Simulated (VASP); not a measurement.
# CrRu (P-6m2) in VASP: further runs, part 2 of 2

VASP 6.6.1. The steps go on from the part before.

### Step 4. Single point, PBEsol, collinear spin, ferromagnetic start

This run uses another cell than the first one, of 13.74 Å³/atom, 1.060 times its volume.

File INCAR:

```
SYSTEM = CrRu
PREC = Accurate ; ENCUT = 520
EDIFF = 1E-7 ; ISMEAR = 1
SIGMA = 0.1 ; LREAL = .FALSE.
LASPH = .TRUE. ; NELM = 150
ALGO = Normal ; ISIF = 2
LWAVE = .FALSE. ; LCHARG = .FALSE.
ISPIN = 2 ; MAGMOM = 3 0
LORBIT = 11 ; LMAXMIX = 4
GGA = PS ; NBANDS = 24
```

File KPOINTS:

```
Automatic mesh
0
G
  10 10 6
  0 0 0
```

File POSCAR:

```
CrRu
1.0
    2.7159916165      0.0000000000      0.0000000000
   -1.3579958083      2.3521172905      0.0000000000
    0.0000000000      0.0000000000      4.3007411596
Cr Ru
1 1
Direct
    0.6666666667      0.3333333333      0.0000000000
    0.3333333333      0.6666666667      0.5000000000
```

Potentials or basis: VASP PAW PBE potentials, release 64 (Cr_pv, Ru_pv).

Run with:

```console
$ cat potpaw_PBE.64/Cr_pv/POTCAR potpaw_PBE.64/Ru_pv/POTCAR > POTCAR
$ mpirun -np 1 vasp_std > vasp.out
```

OUTCAR:

```text
SYSTEM = CrRu
   PREC = Accurate
   ENCUT = 520
   EDIFF = 1E-7
   ISMEAR = 1
   LREAL = .FALSE.
   LASPH = .TRUE.
   NELM = 150
   ISIF = 2
   ISPIN = 2
   LORBIT = 11
   GGA = PS

 ion  position               nearest neighbor table
   1  0.667  0.333  0.000-   2 2.66   2 2.66   2 2.66   2 2.66   2 2.66   2 2.66
   2  0.333  0.667  0.500-   1 2.66   1 2.66   1 2.66   1 2.66   1 2.66   1 2.66

  LATTYP: Found a hexagonal cell.
 ALAT       =     2.7159916165
 C/A-ratio  =     1.5834883780

  Lattice vectors:

 A1 = (   2.7159916165,   0.0000000000,   0.0000000000)
 A2 = (  -1.3579958083,   2.3521172905,   0.0000000000)
 A3 = (   0.0000000000,   0.0000000000,   4.3007411596)

Analysis of symmetry for initial positions (statically):
=====================================================================
 Subroutine PRICEL returns:
 Original cell was already a primitive cell.

 Routine SETGRP: Setting up the symmetry group for a
 hexagonal supercell.

 Subroutine GETGRP returns: Found 12 space group operations
 (whereof 12 operations were pure point group operations)
 out of a pool of 24 trial point group operations.

The static configuration has the point symmetry D_3h.

Analysis of symmetry for dynamics (positions and initial velocities):
=====================================================================
 Subroutine PRICEL returns:
 Original cell was already a primitive cell.

 Routine SETGRP: Setting up the symmetry group for a
 hexagonal supercell.

 Subroutine GETGRP returns: Found 12 space group operations
 (whereof 12 operations were pure point group operations)
 out of a pool of 24 trial point group operations.

The dynamic configuration has the point symmetry D_3h.

Analysis of structural, dynamic, and magnetic symmetry:
=====================================================================
 Subroutine PRICEL returns:
 Original cell was already a primitive cell.

 Routine SETGRP: Setting up the symmetry group for a
 hexagonal supercell.

[... 148 lines left out ...]
  ext. energy  EPLUGINS =         0.00000000
  ---------------------------------------------------
  free energy    TOTEN  =       -19.91218641 eV

  energy without entropy =      -19.91193736  energy(sigma->0) =      -19.91210339

 E-fermi :  10.2139     XC(G=0): -13.5245

 val. band max:       10.2111092025   @ k =   0.1000   0.0000   0.1667
 cond. band min:      10.2579284365   @ k =   0.3000   0.1000   0.5000
 fundamental gap:      0.0468192340
 Fermi energy:        10.2139353461

 spin component 1

 k-point     1 :       0.0000    0.0000    0.0000
  band No.  band energies     occupation
      1     -32.8209      1.00000
      2     -32.2586      1.00000
      3     -32.2586      1.00000
      4     -31.9715      1.00000
      5     -31.9662      1.00000
      6     -31.9662      1.00000
[... 637 lines left out ...]
     23      22.9587      0.00000
     24      25.1382      0.00000

 [... further k-points ...]

 spin component 2

 k-point     1 :       0.0000    0.0000    0.0000
  band No.  band energies     occupation
      1     -32.8208      1.00000
      2     -32.2584      1.00000
      3     -32.2584      1.00000
      4     -31.9715      1.00000
      5     -31.9662      1.00000
      6     -31.9662      1.00000
[... 637 lines left out ...]
     23      22.9587      0.00000
     24      25.1382      0.00000

 [... further k-points ...]

------------------------ aborting loop because EDIFF is reached ----------------------------------------

  FORCE on cell =-STRESS in cart. coord.  units (eV):
  Direction    XX          YY          ZZ          XY          YZ          ZX
  --------------------------------------------------------------------------------------
  -------------------------------------------------------------------------------------
  Total       -4.0195157     -4.0195141     -4.3052107      0.0000000      0.0000000     -0.0000000
  in kB     -234.3978384   -234.3977495   -251.0581320      0.0000000      0.0000000     -0.0000000
  external PRESSURE =    -239.9512400 kB  Pullay stress =       0.0000000 kB

 VOLUME and BASIS-vectors are now :
 -----------------------------------------------------------------------------
  energy-cutoff  :      520.00
  volume of cell :       27.47
      direct lattice vectors                 reciprocal lattice vectors
     2.715991617  0.000000000  0.000000000     0.368189649  0.212574433  0.000000000
    -1.357995808  2.352117290  0.000000000     0.000000000  0.425148867  0.000000000
     0.000000000  0.000000000  4.300741160     0.000000000  0.000000000  0.232518062

 POSITION                                       TOTAL-FORCE (eV/Angst)
 -----------------------------------------------------------------------------------
      1.35800      0.78404      0.00000        -0.000000     -0.000000      0.000000
     -0.00000      1.56808      2.15037         0.000000      0.000000      0.000000
 -----------------------------------------------------------------------------------
    total drift:                               -0.000001      0.000001     -0.000000

  FREE ENERGIE OF THE ION-ELECTRON SYSTEM (eV)
  ---------------------------------------------------
  free  energy   TOTEN  =       -19.9121864099 eV

  energy  without entropy=      -19.9119373603  energy(sigma->0) =      -19.91210339

 total charge

# of ion       s       p       d       tot
------------------------------------------
    1        0.378   6.305   4.090  10.773
    2        0.403   6.284   5.930  12.618
--------------------------------------------------
tot          0.781  12.589  10.021  23.391

 magnetization (x)

# of ion       s       p       d       tot
------------------------------------------
    1        0.000   0.000   0.000   0.000
    2       -0.000   0.000  -0.000  -0.000
--------------------------------------------------
tot          0.000   0.000   0.000   0.000
```

OSZICAR:

```text
N       E                     dE             d eps       ncg     rms          rms(c)
DAV:   1     0.267713554920E+03    0.26771E+03   -0.14771E+04  5376   0.124E+03
DAV:   2    -0.148976287690E+02   -0.28261E+03   -0.27158E+03  5584   0.388E+02
DAV:   3    -0.221883753968E+02   -0.72907E+01   -0.72408E+01  6968   0.712E+01
[... 16 lines left out ...]
DAV:  20    -0.199121848758E+02   -0.41379E-05   -0.57817E-05  6536   0.457E-02    0.376E-03
DAV:  21    -0.199121862195E+02   -0.13437E-05   -0.36182E-05  6160   0.358E-02    0.160E-03
DAV:  22    -0.199121862233E+02   -0.38526E-08   -0.15681E-05  6704   0.235E-02    0.136E-03
DAV:  23    -0.199121863871E+02   -0.16371E-06   -0.20337E-06  5656   0.130E-02    0.112E-03
DAV:  24    -0.199121864099E+02   -0.22820E-07   -0.90618E-07  4392   0.639E-03
   1 F= -.19912186E+02 E0= -.19912103E+02  d E =-.249050E-03  mag=     0.0001
```

It took 81 s on 1 thread of Intel Xeon Platinum 8259CL at 2.50GHz (Skylake/Cascade Lake), shared host; peak memory 0.19 GiB.

What came out:

| Quantity | Value |
| --- | --- |
| Free energy | -19.9122 eV |
| Pressure | -24.0 GPa |
| Band gap on the k mesh | zero (filled and empty bands overlap) |
| Net moment | 0.00 μB per cell |
| Valence electrons inside the program's atomic spheres | Cr 10.77; Ru 12.62 |

Caveat: the starting moments collapsed, and a magnetic state may lie lower; the PAW data sets were made with another functional, which shifts forces and pressure a little.
